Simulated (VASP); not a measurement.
## KMgF3: phonons from a supercell

How does the lattice of KMgF3 vibrate? The start is a cell from a database of measured crystal structures.

Main program and level: VASP 6.6.1; PBEsol; plane waves and PAW (K_pv, Mg, F).

Most raw output is cut from this account.

## (1) Set-up

The structure is cubic, space group Pm-3m (No. 221). The conventional cell has a = 3.986 Å, b = 3.986 Å, c = 3.986 Å, α = 90.00°, β = 90.00°, γ = 90.00°. Nearest to K lie 12 F at 2.82 Å. Mg has 6 F at 1.99 Å nearest. F has 2 Mg at 1.99 Å and 4 K at 2.82 Å nearest. Farther neighbours and most contacts between anions are not listed.

## (2) Relax the host

The later steps need the crystal at this functional's own lattice; a raised cutoff keeps the stress reliable while the cell changes.

INCAR

```
SYSTEM = KMgF3
PREC = Accurate
ENCUT = 520
EDIFF = 1E-06
NELM = 120
ISMEAR = 0
SIGMA = 0.05
LREAL = .FALSE.
ALGO = Normal
GGA = PS
NBANDS = 21
LORBIT = 11
LWAVE = .FALSE.
LCHARG = .FALSE.
KPAR = 4
IBRION = 2
NSW = 40
ISIF = 3
EDIFFG = -0.02
POTIM = 0.4
```

POSCAR

```
KMgF3
1.0
    3.9859000000      0.0000000000      0.0000000000
    0.0000000000      3.9859000000      0.0000000000
    0.0000000000      0.0000000000      3.9859000000
K Mg F
1 1 3
Direct
    0.5000000000      0.5000000000      0.5000000000
    0.0000000000      0.0000000000      0.0000000000
    0.0000000000      0.0000000000      0.5000000000
    0.0000000000      0.5000000000      0.0000000000
    0.5000000000      0.0000000000      0.0000000000
```

KPOINTS

```
Automatic mesh
0
Gamma
5 5 5
0 0 0
```

The projector-augmented-wave data sets are K_pv, Mg and F (PBE family, release 64).

Started as:

```sh
> mpirun -np 4 vasp_std
```

It took 15 s on 4 MPI ranks of AMD EPYC 7R43, shared host; peak memory 0.61 GiB; 56 s of CPU time.

The gap is read on the k-mesh alone, so it is an upper bound where the band edges lie off the mesh. The PAW data sets were made with PBE, which is usual practice but a small mismatch for other functionals. The run keeps the 48 symmetry operations of its start, so it cannot find a distortion of lower symmetry.

Step by step:

| step | energy less that of the first step (eV) | largest force (eV/Å) | pressure (GPa) | volume (Å³) |
| --- | --- | --- | --- | --- |
| 1 | 0.0000 | 0.0000 | 0.60 | 63.33 |
| 2 | -0.0009 | 0.0000 | 0.17 | 63.68 |

| conventional cell, symmetrised | before | after | change |
| --- | --- | --- | --- |
| a (Å) | 3.986 | 3.993 | +0.2 % |
| b (Å) | 3.986 | 3.993 | +0.2 % |
| c (Å) | 3.986 | 3.993 | +0.2 % |
| volume (Å³/atom) | 12.67 | 12.74 | +0.6 % |

The relaxed structure:

```cif
data_structure
_symmetry_space_group_name_H-M 'P 1'
_symmetry_Int_Tables_number 1
_cell_length_a 3.9932
_cell_length_b 3.9932
_cell_length_c 3.9932
_cell_angle_alpha 90.000
_cell_angle_beta 90.000
_cell_angle_gamma 90.000
_cell_volume 63.68
loop_
_atom_site_label
_atom_site_type_symbol
_atom_site_fract_x
_atom_site_fract_y
_atom_site_fract_z
_atom_site_occupancy
K1 K 0.50000 0.50000 0.50000 1
Mg2 Mg 0.00000 0.00000 0.00000 1
F3 F 0.00000 0.00000 0.50000 1
F4 F 0.00000 0.50000 0.00000 1
F5 F 0.50000 0.00000 0.00000 1
```

A gap read on the k-mesh alone can miss the band edges.

This step gave:

```
electronic cycles              : 19
electrons                      : 30
free energy (TOTEN)            : -25.18 eV
Fermi energy                   : -2.734 eV
pressure                       : 0.1719 GPa
metallic                       : no
gap on the k-mesh              : 7.138 eV
least direct gap on the k-mesh : 7.403 eV
```

The run ended after 2 ionic steps, 0.001 eV below its first step, once forces and stress met EDIFFG = -0.02.

## (3) Tight relaxation

Force constants are second derivatives, so residual forces and stress must first be far smaller than in an ordinary relaxation. Mesh or cutoff differ from the step before, as the input shows, which can move the cell too.

INCAR

```
SYSTEM = KMgF3
PREC = Accurate
ENCUT = 480
EDIFF = 1E-08
NELM = 120
ISMEAR = 0
SIGMA = 0.05
LREAL = .FALSE.
ALGO = Fast
GGA = PS
NBANDS = 21
LORBIT = 11
LWAVE = .FALSE.
LCHARG = .FALSE.
KPAR = 4
IBRION = 1
NSW = 30
ISIF = 3
EDIFFG = -0.002
POTIM = 0.4
```

Edit POSCAR of step 2 so:

```diff
@@ -2,5 +2,5 @@
 1.0
-    3.9859000000      0.0000000000      0.0000000000
-    0.0000000000      3.9859000000      0.0000000000
-    0.0000000000      0.0000000000      3.9859000000
+    3.9932422192      0.0000000000      0.0000000000
+    0.0000000000      3.9932422192      0.0000000000
+    0.0000000000      0.0000000000      3.9932422192
 K Mg F
```

KPOINTS

```
Automatic mesh
0
Gamma
7 7 7
0 0 0
```

Started as:

```sh
> mpirun -np 4 vasp_std
```

The job ended after 36 s (4 MPI ranks; peak memory 0.65 GiB).

The steps of the relaxation:

| step | energy less that of the first step (eV) | largest force (eV/Å) | pressure (GPa) | volume (Å³) |
| --- | --- | --- | --- | --- |
| 1 | 0.0000 | 0.0000 | -0.47 | 63.68 |
| 2 | -0.0005 | 0.0000 | -0.10 | 63.40 |
| 3 | -0.0005 | 0.0000 | 0.00 | 63.33 |

| conventional cell, symmetrised | before | after | change |
| --- | --- | --- | --- |
| a (Å) | 3.993 | 3.986 | -0.2 % |
| b (Å) | 3.993 | 3.986 | -0.2 % |
| c (Å) | 3.993 | 3.986 | -0.2 % |
| volume (Å³/atom) | 12.74 | 12.67 | -0.5 % |

The relaxed structure:

```xyz
5
Lattice="3.9859 0.0000 0.0000 0.0000 3.9859 0.0000 0.0000 0.0000 3.9859" Properties=species:S:1:pos:R:3 pbc="T T T"
K     1.9930    1.9930    1.9930
Mg    0.0000    0.0000    0.0000
F     0.0000    0.0000    1.9930
F     0.0000    1.9930    0.0000
F     1.9930    0.0000    0.0000
```

This step gave:

* electronic cycles: 36
* Fermi energy: -2.768 eV
* pressure: 6.80e-7 GPa
* gap on the k-mesh: 7.152 eV
* least direct gap on the k-mesh: 7.446 eV

The run ended after 3 ionic steps, 0.001 eV below its first step, once forces and stress met EDIFFG = -0.002.

## (4) Born charges and dielectric tensor

In a polar insulator long-range dipole fields split longitudinal from transverse optical modes; these two tensors supply that term.

INCAR

```
SYSTEM = KMgF3
PREC = Accurate
ENCUT = 480
EDIFF = 1E-08
NELM = 120
ISMEAR = 0
SIGMA = 0.05
LREAL = .FALSE.
ALGO = Normal
GGA = PS
NBANDS = 21
LWAVE = .FALSE.
LCHARG = .FALSE.
KPAR = 4
LEPSILON = .TRUE.
```

Edit POSCAR of step 3 so:

```diff
@@ -2,5 +2,5 @@
 1.0
-    3.9932422192      0.0000000000      0.0000000000
-    0.0000000000      3.9932422192      0.0000000000
-    0.0000000000      0.0000000000      3.9932422192
+    3.9859179942      0.0000000000      0.0000000000
+    0.0000000000      3.9859179942      0.0000000000
+    0.0000000000      0.0000000000      3.9859179942
 K Mg F
```

KPOINTS is that of step 3.

Started as:

```sh
> mpirun -np 4 vasp_std
```

The job ended after 2.1 min (4 MPI ranks; peak memory 1 GiB; 8.3 min of CPU time).

Energies printed during the response cycles are not total energies of the cell.

This step gave:

| Property | Result |
| --- | --- |
| pressure | -0.05381 GPa |
| least direct gap on the k-mesh | 7.447 eV |

Electronic dielectric tensor with local fields:

```
2.10 0.00 0.00
0.00 2.10 0.00
0.00 0.00 2.10
```

Born effective charge (e), principal values of the symmetric part by kind of site:

| atom | atoms with these values | low | middle | high | mean |
| --- | --- | --- | --- | --- | --- |
| K1 | 1 | 1.19 | 1.19 | 1.19 | 1.19 |
| Mg2 | 1 | 1.99 | 1.99 | 1.99 | 1.99 |
| F3 | 3 | -1.25 | -0.96 | -0.96 | -1.06 |

In full for Mg2:

```
1.99 0.00 0.00
0.00 1.99 0.00
0.00 0.00 1.99
```

## (5) Force constants in the supercell

System of this step: KMgF3. It takes space group Pm-3m (No. 221, cubic). The conventional cell has a = 3.986 Å, b = 3.986 Å, c = 3.986 Å, α = 90.00°, β = 90.00°, γ = 90.00°. Nearest to K lie 12 F at 2.82 Å. Nearest to Mg lie 6 F at 1.99 Å. Nearest to F lie 2 Mg at 1.99 Å and 4 K at 2.82 Å. Farther neighbours and most contacts between anions are not listed.

Each independent atom is moved by 0.015 Å both ways; the forces give the force constants out to half the supercell.

INCAR

```
SYSTEM = KMgF3
PREC = Accurate
ENCUT = 480
EDIFF = 1E-07
NELM = 120
ISMEAR = 0
SIGMA = 0.05
LREAL = Auto
ALGO = Fast
GGA = PS
LWAVE = .FALSE.
LCHARG = .FALSE.
KPAR = 4
IBRION = 6
NSW = 1
NFREE = 2
POTIM = 0.015
ISIF = 0
ADDGRID = .TRUE.
```

POSCAR

```
KMgF3
1.0
    7.9718359884      0.0000000000      0.0000000000
    0.0000000000      7.9718359884      0.0000000000
    0.0000000000      0.0000000000      7.9718359884
K Mg F
8 8 24
Direct
    0.2500000000      0.2500000000      0.2500000000
    0.2500000000      0.2500000000      0.7500000000
    0.2500000000      0.7500000000      0.2500000000
    0.2500000000      0.7500000000      0.7500000000
    0.7500000000      0.2500000000      0.2500000000
    0.7500000000      0.2500000000      0.7500000000
    0.7500000000      0.7500000000      0.2500000000
    0.7500000000      0.7500000000      0.7500000000
    0.0000000000      0.0000000000      0.0000000000
    0.0000000000      0.0000000000      0.5000000000
    0.0000000000      0.5000000000      0.0000000000
    0.0000000000      0.5000000000      0.5000000000
    0.5000000000      0.0000000000      0.0000000000
    0.5000000000      0.0000000000      0.5000000000
    0.5000000000      0.5000000000      0.0000000000
    0.5000000000      0.5000000000      0.5000000000
    0.0000000000      0.0000000000      0.2500000000
    0.0000000000      0.0000000000      0.7500000000
    0.0000000000      0.5000000000      0.2500000000
    0.0000000000      0.5000000000      0.7500000000
    0.5000000000      0.0000000000      0.2500000000
    0.5000000000      0.0000000000      0.7500000000
    0.5000000000      0.5000000000      0.2500000000
    0.5000000000      0.5000000000      0.7500000000
    0.0000000000      0.2500000000      0.0000000000
    0.0000000000      0.2500000000      0.5000000000
    0.0000000000      0.7500000000      0.0000000000
    0.0000000000      0.7500000000      0.5000000000
    0.5000000000      0.2500000000      0.0000000000
    0.5000000000      0.2500000000      0.5000000000
    0.5000000000      0.7500000000      0.0000000000
    0.5000000000      0.7500000000      0.5000000000
    0.2500000000      0.0000000000      0.0000000000
    0.2500000000      0.0000000000      0.5000000000
    0.2500000000      0.5000000000      0.0000000000
    0.2500000000      0.5000000000      0.5000000000
    0.7500000000      0.0000000000      0.0000000000
    0.7500000000      0.0000000000      0.5000000000
    0.7500000000      0.5000000000      0.0000000000
    0.7500000000      0.5000000000      0.5000000000
```

KPOINTS

```
Automatic mesh
0
Gamma
2 2 2
0 0 0
```

Started as:

```sh
> mpirun -np 4 vasp_std
```

The job ended after 38 min (4 MPI ranks; peak memory 4.8 GiB; 2.5 h of CPU time).

The last energy, forces, stress and levels in OUTCAR belong to the last displaced cell, not to the cell of POSCAR.

This step gave:

```yaml
electrons: 240
lowest_frequency: -1.06e-5 cm⁻¹
highest_frequency: 557.5 cm⁻¹
dynamically_stable: yes
zero_point_energy: 48.83 meV/atom
heat_capacity_300: 21.50 J/K/mol of atoms
entropy_300: 24.00 J/K/mol of atoms
```

With the long-range dipole term. The phonon branches at the labelled points (cm⁻¹):

| point | branch 1 | branch 2 | branch 3 | branch 4 | branch 12 | branch 13 | branch 14 | branch 15 |
| --- | --- | --- | --- | --- | --- | --- | --- | --- |
| Γ | 0 | 0 | 0 | 162 | 347 | 468 | 468 | 557 |
| 0.53 of the way | 83 | 83 | 132 | 156 | 370 | 467 | 467 | 525 |
| X | 129 | 129 | 135 | 135 | 440 | 457 | 466 | 466 |
| 0.53 of the way | 130 | 131 | 147 | 151 | 394 | 434 | 465 | 490 |
| M | 107 | 130 | 143 | 143 | 414 | 414 | 464 | 474 |
| 0.53 of the way | 100 | 102 | 146 | 160 | 364 | 437 | 466 | 530 |
| Γ | 0 | 0 | 0 | 162 | 347 | 468 | 468 | 557 |
| 0.53 of the way | 123 | 123 | 146 | 156 | 366 | 430 | 430 | 526 |
| R | 104 | 104 | 104 | 151 | 394 | 394 | 394 | 498 |
| 0.53 of the way | 133 | 137 | 149 | 149 | 389 | 424 | 437 | 508 |
| X | 129 | 129 | 135 | 135 | 440 | 457 | 466 | 466 |
| jump to M | 107 | 130 | 143 | 143 | 414 | 414 | 464 | 474 |
| 0.47 of the way | 106 | 140 | 146 | 146 | 406 | 406 | 417 | 501 |
| R | 104 | 104 | 104 | 151 | 394 | 394 | 394 | 498 |

The phonon density of states has structure finer than the step of the table below, so its rows give means over 25 cm⁻¹, whole bins alone (the curve runs from -37.4 to 611 cm⁻¹). Peaks (cm⁻¹: height): 127.9: 0.0955, 147.4: 0.167, 160.4: 0.0888, 192.8: 0.0577, 280.3: 0.0519, 465.1: 0.0868, 507.3: 0.0361.

The phonon density of states by frequency; means over each step:

| frequency (cm⁻¹) | phonon density of states (states/cm⁻¹/cell) |
| --- | --- |
| 0 | 0 |
| 25 | 4.9e-4 |
| 50 | 0.00208 |
| 75 | 0.00547 |
| 100 | 0.0169 |
| 125 | 0.0605 |
| 150 | 0.0912 |
| 175 | 0.0504 |
| 200 | 0.0453 |
| 225 | 0.0348 |
| 250 | 0.0320 |
| 275 | 0.0460 |
| 300 | 0.0223 |
| 325 | 0.0169 |
| 350 | 0.0140 |
| 375 | 0.0168 |
| 400 | 0.0260 |
| 425 | 0.0280 |
| 450 | 0.0332 |
| 475 | 0.0148 |
| 500 | 0.0224 |
| 525 | 0.0124 |
| 550 | 0.00346 |
| 575 | 0 |

Table of heat capacity at constant volume by temperature:

| temperature (K) | heat capacity at constant volume (J/K/mol of atoms) |
| --- | --- |
| 0 | 0 |
| 50 | 3.32 |
| 100 | 10.5 |
| 150 | 15.4 |
| 200 | 18.4 |
| 250 | 20.3 |
| 275 | 21.0 |
| 325 | 21.9 |
| 375 | 22.6 |
| 425 | 23.1 |
| 475 | 23.4 |
| 525 | 23.7 |
| 575 | 23.9 |
| 625 | 24.0 |
| 675 | 24.2 |
| 725 | 24.3 |
| 750 | 24.3 |
| 800 | 24.4 |
| 850 | 24.4 |
| 900 | 24.5 |
| 950 | 24.5 |
| 1000 | 24.6 |

Vibrational entropy against temperature:

| temperature (K) | vibrational entropy (J/K/mol of atoms) |
| --- | --- |
| 0 | 0 |
| 25 | 0.0853 |
| 75 | 3.18 |
| 100 | 5.72 |
| 150 | 11.0 |
| 175 | 13.5 |
| 200 | 15.9 |
| 250 | 20.2 |
| 275 | 22.2 |
| 300 | 24.0 |
| 350 | 27.4 |
| 375 | 28.9 |
| 425 | 31.8 |
| 450 | 33.1 |
| 475 | 34.4 |
| 525 | 36.7 |
| 550 | 37.8 |
| 575 | 38.9 |
| 625 | 40.9 |
| 650 | 41.8 |
| 700 | 43.6 |
| 725 | 44.5 |
| 750 | 45.3 |
| 800 | 46.9 |
| 825 | 47.6 |
| 850 | 48.4 |
| 900 | 49.8 |
| 925 | 50.4 |
| 975 | 51.7 |
| 1000 | 52.3 |

## (6) Outcome

| Quantity | Value |
| --- | --- |
| highest frequency | 557 cm⁻¹ |
| lowest frequency | -1.1e-5 cm⁻¹ |
| zero point energy | 48.8 meV/atom |
| heat capacity 300 | 21.5 J/K/mol of atoms |
| entropy 300 | 24.0 J/K/mol of atoms |

**Reading.** The spectrum reaches 557 cm⁻¹, and its lowest point lies at 0 cm⁻¹. No mode is imaginary, so the structure is a local minimum as far as this supercell can tell. Frequencies between the wave vectors that fit the supercell are interpolated.

[Lines on the potential files, build, host, timing and source positions are cut from VASP's logs without a mark.]

[Logs are printed without paths, hosts, clocks, repeated set-up lines and the standing remarks that a program may print on its own settings, such as how far it seeks lower states.]

[Hosts, paths, dates, database ids (printed as entryN), source tags and the programs' standing remarks are cut or masked in the printed files.]

[Runs that stopped without an error message from VASP are left out.]
